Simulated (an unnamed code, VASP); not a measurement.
# Cross-check of SnO2 between VASP and the unnamed code, part 3 of 3

Aim: how closely do two programs agree when they are given the same cell, functional and k mesh? The cell is taken from a series of runs on this material, whose earlier steps may have relaxed, scaled, displaced or heated it; both programs get it as it stands.

VASP 6.6.1 and the unnamed code.

So far: The starting structure; VASP: zone-centre phonons, PBEsol.

### Step 3. The unnamed code: zone-centre phonons, PBEsol

Level of this step: the unnamed code beside VASP: Kohn-Sham DFT, plane waves, PBEsol (unnamed code).

The unnamed code runs on its PAW soft_1 files.

The same cell, functional and mesh now go to the unnamed code.

Contents of input.yaml:

```yaml
crystal:
  lattice:
    - [4.7425310751, 0.0, 0.0]
    - [0.0, 5.7500139114, 0.0]
    - [0.0, 0.0, 5.2474475284]
  atoms:
    - { symbol: Sn, position: [0.5, 0.6664279373, 0.75] }
    - { symbol: Sn, position: [0.0, 0.8335720627, 0.25] }
    - { symbol: Sn, position: [0.5, 0.3335720627, 0.25] }
    - { symbol: Sn, position: [0.0, 0.1664279373, 0.75] }
    - { symbol: O, position: [0.7308642067, 0.6055684364, 0.0777189199] }
    - { symbol: O, position: [0.2308642067, 0.8944315636, 0.9222810801] }
    - { symbol: O, position: [0.7691357933, 0.8944315636, 0.5777189199] }
    - { symbol: O, position: [0.2691357933, 0.6055684364, 0.4222810801] }
    - { symbol: O, position: [0.7308642067, 0.3944315636, 0.5777189199] }
    - { symbol: O, position: [0.2308642067, 0.1055684364, 0.4222810801] }
    - { symbol: O, position: [0.7691357933, 0.1055684364, 0.0777189199] }
    - { symbol: O, position: [0.2691357933, 0.3944315636, 0.9222810801] }
kpoints:
  mp_grid: { grid: [6, 4, 4] }
hamiltonian:
  xc: pbesol
  pseudopotentials: { kind: paw, paw: { folder: soft_1 }, xc_functional: pbe }
scf:
  occupations: { method: fixed }
output:
  eigenvalues: true
basis:
  ecutwfc: 600.0
phonons:
  method: dfpt
  dielectric: true
  rigid_motions: translations
```

On the command line:

```bash
$ dft run input.yaml --threads 4 --pin off --max-ram 16384MiB --backend cpu --events-out ev --progress --plain --runs-dir out
```

Numbers of over 12 decimals in the logs are rounded to 6 here.

The program printed:

```text
Engine: dft, aarch64-unknown-linux-gnu
Pseudopotentials: kind: paw
Pseudopotential: Sn, paw, valence charge 14, recommended cutoff 420 eV (normal), soft_1/Sn.paw
Pseudopotential: O, paw, valence charge 6, recommended cutoff 420 eV (normal), soft_1/O.paw
Functional definition: PBEsol
  exchange = pbesol_x
  correlation = pbesol_c
Crystal: 12 atoms, lattice volume = 143.096 Å³
Basis set: ecut = 600 eV, 4817 PW (Γ), exchange–correlation on 80×96×96 points (8 copies of the dense FFT grid, shifted against one another)
Bands: 64, of which v1, the nominal top of the filled ones, is band 52 counted from 1 (51 counted from 0)
Symmetry: 8 space group operations
k-points: 52 of 96 (irreducible under 1 space group operation, time reversal used)
Non-local potential: Sn, projectors of the file, l = 0: 2, l = 1: 2, l = 2: 2, l = 3: 1
Non-local potential: O, projectors of the file, l = 0: 2, l = 1: 2, l = 2: 1
PAW form: soft (Blöchl's): semilocal exchange-correlation on the pseudo side does not see the compensation charge
PAW frozen core: Sn, regenerated for the run's functional, and the local potential with it (the file was generated under x = pbe(κ = 0.804, μ = 0.219515), c = pbe(β = 0.066725))
PAW frozen core: O, regenerated for the run's functional, and the local potential with it (the file was generated under x = pbe(κ = 0.804, μ = 0.219515), c = pbe(β = 0.066725))
PAW one-centre angular grid: Sn, 590 points (default); XC on 64 Gauss nodes
PAW one-centre angular grid: O, 110 points (default); XC on 64 Gauss nodes
Initial density: superposition of atomic densities (chi_scale 0.1, normalization cell, long waves kept (reshape's long-wave potential 0.00 eV rms))
Initial wavefunctions: pseudopotential atomic-orbital guess
Functional: x = pbesol(κ = 0.804, μ = 0.123457), c = pbesol(β = 0.046)
SCF iter   1: F=—  HF=-28287.431269 eV  |F-HF|=—  |Δ(HF+E_count)|=         —  Δρ=6.94e-2  dr2=5.00e0  ethr=3.10e-3  ⟨swp⟩=4.0  Hψ=12272  notcnv=0  defer=500
preconditioner: auto → Resta (q_TF=auto, 2.587 Å⁻¹)  ε∞=3.5  [insulator: Δε(μ)=1.616 eV  Ē_g=19.836 eV  n_scr=38 (ndim 8)  ℏωp=31.7 eV  f_vac=0.000  ε∞_Penn≈3.5]
SCF iter   2: F=—  HF=-28286.461057 eV  |F-HF|=—  |Δ(HF+E_count)|=   9.70e-1  Δρ=3.51e-2  dr2=9.07e-1  ethr=3.10e-3  ⟨swp⟩=3.0  Hψ=6742  notcnv=0  defer=443
SCF iter   3: F=—  HF=-28286.340891 eV  |F-HF|=—  |Δ(HF+E_count)|=   1.20e-1  Δρ=1.01e-2  dr2=1.34e-1  ethr=8.72e-4  ⟨swp⟩=3.0  Hψ=4698  notcnv=0  defer=511
SCF iter   4: F=—  HF=-28286.329160 eV  |F-HF|=—  |Δ(HF+E_count)|=   1.17e-2  Δρ=1.95e-3  dr2=4.05e-3  ethr=1.29e-4  ⟨swp⟩=2.0  Hψ=4135  notcnv=0  defer=512
SCF iter   5: F=—  HF=-28286.332477 eV  |F-HF|=—  |Δ(HF+E_count)|=   3.32e-3  Δρ=6.63e-4  dr2=4.84e-4  ethr=3.89e-6  ⟨swp⟩=2.0  Hψ=4358  notcnv=0  defer=512
SCF iter   6: F=—  HF=-28286.333011 eV  |F-HF|=—  |Δ(HF+E_count)|=   5.34e-4  Δρ=9.38e-5  dr2=1.21e-5  ethr=4.65e-7  ⟨swp⟩=2.0  Hψ=4451  notcnv=0  defer=473
SCF iter   7: F=—  HF=-28286.333027 eV  |F-HF|=—  |Δ(HF+E_count)|=   1.60e-5  Δρ=1.92e-5  dr2=6.22e-7  ethr=1.17e-8  ⟨swp⟩=2.0  Hψ=4648  notcnv=0  defer=406
SCF iter   8: F=—  HF=-28286.332964 eV  |F-HF|=—  |Δ(HF+E_count)|=   6.32e-5  Δρ=3.87e-6  dr2=1.69e-8  ethr=5.98e-10  ⟨swp⟩=2.0  Hψ=5299  notcnv=0  defer=406
SCF iter   9: F=—  HF=-28286.332964 eV  |F-HF|=—  |Δ(HF+E_count)|=   1.60e-8  Δρ=9.46e-7  dr2=9.06e-10  ethr=1.63e-11  ⟨swp⟩=2.0  Hψ=5578  notcnv=0  defer=406
SCF iter  10: F=-28286.332964 eV  HF=-28286.332964 eV  |F-HF|=2.18e-11  |Δ(HF+E_count)|=  3.42e-10  Δρ=2.63e-7  dr2=7.01e-11  ethr=1.00e-12  ⟨swp⟩=16.6  Hψ=24806  notcnv=0
SCF 1 converged in 10 iterations: F = -28286.332964 eV  dr2 = 7.01e-11
  greatest PAW one-centre occupation: 0.996 electrons in one spin orbital (limit 2), on the Sn atom at site 2 (counted from 0), in its partial waves of l = 2
DFPT response loops at Γ: preconditioner auto → Resta (q_TF=auto, 2.587 Å⁻¹)  ε∞=6.9 (no band partly filled); β = 1.00, the filter's whole step (`scf.mixing.beta` (0.50) is not read by the response loops at its default; to damp them type it under 1.00, their step now; it binds the ground state too); Broyden in place of MSR1
── the response to a field inside a basis, on 8×6×6 k-points: an SCF that follows is theirs, and a resumed run solves both again ──
Bands: 53, of which v1, the nominal top of the filled ones, is band 52 counted from 1 (51 counted from 0)
k-points: 36 of 288
Initial density: handed on by an earlier stage of this run
Initial wavefunctions: pseudopotential atomic-orbital guess (no wavefunctions were taken with the density)
Eigensolver: Dense (36 Hₖ)
SCF iter   1: F=—  HF=-28286.107338 eV  |F-HF|=—  |Δ(HF+E_count)|=         —  Δρ=7.54e-4  dr2=1.33e-4  ethr=1.00e-1
preconditioner: auto → Resta (q_TF=auto, 2.587 Å⁻¹)  ε∞=5.3  [insulator: Δε(μ)=1.742 eV  Ē_g=15.281 eV  n_scr=38 (ndim 8)  ℏωp=31.7 eV  f_vac=0.024  ε∞_Penn≈5.3]
[...]
k-point 51: bands = [... 48 lower, 8.7633, 8.7633, 8.7633, 8.7633, 14.4468, 14.4468, 14.4468, 14.4468, ... 8 higher]
--- Phonons (Γ-DFPT): 6 representative perturbations + reference, on 52 of 96 k-points (Σ response iterations 22) ---
  k mesh reduced under 1 symmetry operation, with k and −k counted as one. Each operation leaves every solved perturbation unchanged. A smaller set is not considered because the run solves the response to a homogeneous field
  ASR residual: 7.997e-5 → 0.000e0 eV/Å²; symmetrization residual: 3.259e-6 eV/Å²
  ASR residual per site (eV/Å²): 1.55e-5 1.55e-5 1.55e-5 1.55e-5 8.00e-5 8.00e-5 8.00e-5 8.00e-5 8.00e-5 8.00e-5 8.00e-5 8.00e-5
  Γ frequencies (cm⁻¹): 0.00 0.00 0.00 135.82 142.34 158.99 159.43 187.82 189.49 194.14 213.31 215.66 248.78 268.41 278.97 293.72 296.20 300.49 325.16 376.51 403.72 433.49 480.12 490.28 497.56 498.55 505.33 522.78 540.39 568.77 612.27 627.86 639.09 643.81 684.73 712.19
  ε∞ (high-frequency dielectric tensor):
        4.773172     0.000000     0.000000
        0.000000     4.820470     0.000000
        0.000000     0.000000     4.917427
  ε⁰ (static dielectric tensor: ions relaxed, cell fixed):
       13.423620    -0.000000    -0.000000
       -0.000000    12.685936    -0.000000
       -0.000000    -0.000000    12.981185
  ε⁰ − ε∞ (ionic part):
        8.650449    -0.000000    -0.000000
       -0.000000     7.865466    -0.000000
       -0.000000    -0.000000     8.063758
  softest optical mode at Γ: 135.82 cm⁻¹; the repairs (sum rule, projections) moved no ω² at Γ by more than (1.94 cm⁻¹)²
  Born effective charges Z* (e; rows j = field, columns β = displacement):
    site 0:
         4.17100    0.00000   -0.21947
         0.00000    4.33009    0.00000
        -0.06194   -0.00000    4.42863
    site 1:
         4.17100    0.00000    0.21947
         0.00000    4.33009    0.00000
         0.06194   -0.00000    4.42863
    site 2:
         4.17100    0.00000   -0.21947
         0.00000    4.33009    0.00000
        -0.06194   -0.00000    4.42863
    site 3:
         4.17100    0.00000    0.21947
         0.00000    4.33009    0.00000
         0.06194   -0.00000    4.42863
    site 4:
        -2.08550   -0.58273   -0.48460
        -0.66200   -2.16504    0.00150
        -0.41481    0.11318   -2.21432
    site 5:
[...]
site 6:
[...]
site 7:
[...]
site 8:
[...]
site 9:
[...]
site 10:
[...]
site 11:
[...]
Z* charge neutrality: 2.493e-2 e pre-enforcement
  solved inside a basis spanned on kpoints, on 8×6×6 k-points, its susceptibility summed on 10×8×8: ε∞ is read to err by 2.7e-2, Z* by 4.2e-2 e (field_mesh: kpoints solves on kpoints); Z* is corrected for what the basis lacks
  optical modes at Γ without the LO–TO term, one row a degenerate level:
      ω (cm⁻¹)  modes    IR ((D/Å)²/amu)
[...]
optical modes at Γ + LO–TO along q̂ = [1.0000, 0.0000, 0.0000]:
      ω (cm⁻¹)  modes    IR ((D/Å)²/amu)
[...]
optical modes at Γ + LO–TO along q̂ = [0.0000, 1.0000, 0.0000]:
      ω (cm⁻¹)  modes    IR ((D/Å)²/amu)
[...]
optical modes at Γ + LO–TO along q̂ = [0.0000, 0.0000, 1.0000]:
      ω (cm⁻¹)  modes    IR ((D/Å)²/amu)
[...]
568.77      1            34.9513
        612.27      1             0.0000
        627.86      1             3.9815
        639.09      1             0.0000
        643.81      1             0.0000
        668.44      1            68.5451
        684.73      1             0.0000
        712.19      1             0.0000
```

Wall time 5.9 min (4 threads of Arm Neoverse V1, shared host); peak memory 3.9 GiB.

### Step 4. Differences

Known differences besides the potentials themselves: fixed occupations in the unnamed code, narrow Gaussian smearing in VASP; VASP's response is taken on the typed mesh, the unnamed code refines its own for the field response alone; the unnamed code makes its cores anew for this functional, VASP keeps those of its PBE data sets; VASP's log repeats an internal error in its field response. Total energies have different zeros and are not compared.

The two programs side by side:

```tsv
quantity	unnamed code	VASP	difference
ε∞ xx	4.77	4.83	-1.22 %
ε∞ yy	4.82	4.83	-0.12 %
ε∞ zz	4.92	4.93	-0.28 %
Born charge of Sn1 (mean of the diagonal) (e)	4.31	4.26	+0.05
Born charge of O5 (mean of the diagonal) (e)	-2.15	-2.13	-0.02
optical mode 1 (cm⁻¹)	135.8	136.1	-0.20 %
optical mode 2 (cm⁻¹)	142.3	143.3	-0.70 %
optical mode 3 (cm⁻¹)	159.0	158.1	+0.57 %
optical mode 4 (cm⁻¹)	159.4	159.9	-0.29 %
optical mode 5 (cm⁻¹)	187.8	188.8	-0.52 %
optical mode 6 (cm⁻¹)	189.5	189.2	+0.15 %
optical mode 7 (cm⁻¹)	194.1	195.3	-0.58 %
optical mode 8 (cm⁻¹)	213.3	212.5	+0.38 %
optical mode 9 (cm⁻¹)	215.7	216.7	-0.50 %
optical mode 10 (cm⁻¹)	248.8	250.9	-0.84 %
optical mode 11 (cm⁻¹)	268.4	268.4	-0.01 %
optical mode 12 (cm⁻¹)	279.0	278.5	+0.18 %
optical mode 13 (cm⁻¹)	293.7	293.4	+0.11 %
optical mode 14 (cm⁻¹)	296.2	296.2	+0.01 %
optical mode 15 (cm⁻¹)	300.5	302.1	-0.54 %
optical mode 16 (cm⁻¹)	325.2	327.5	-0.71 %
optical mode 17 (cm⁻¹)	376.5	378.0	-0.40 %
optical mode 18 (cm⁻¹)	403.7	408.4	-1.16 %
optical mode 19 (cm⁻¹)	433.5	437.3	-0.87 %
optical mode 20 (cm⁻¹)	480.1	485.7	-1.14 %
optical mode 21 (cm⁻¹)	490.3	495.9	-1.13 %
```

Modes are paired by rising frequency, not by their patterns, so a pair may set unlike modes beside each other; they are those without the splitting of longitudinal modes.

### Step 5. Summary of results

```
r.m.s. difference of the optical zone-centre modes, each program's sorted by frequency (zone-centre phonons, PBEsol) : 4.1 cm⁻¹
difference in ε∞ xx (zone-centre phonons, PBEsol)                                                                    : -1.2 %
```

**Reading.** The r.m.s. difference of the optical zone-centre modes, each program's sorted by frequency is 4.1 cm⁻¹ (zone-centre phonons, PBEsol). Among the rows given in per cent, the largest difference of the zone-centre phonons, PBEsol pair is in ε∞ xx, -1.2 %. How closely two codes agree says nothing of how well the functional describes the real material.

[Lines on the potential files, build, host, timing and source positions are cut from VASP's logs without a mark.]

[Logs are printed without paths, hosts, clocks, repeated set-up lines and the standing remarks that a program may print on its own settings, such as how far it seeks lower states.]

[Hosts, paths, dates, database ids (printed as entryN), source tags and the programs' standing remarks are cut or masked in the printed files.]

[VASP runs that did not converge can be left out without a line of their own.]
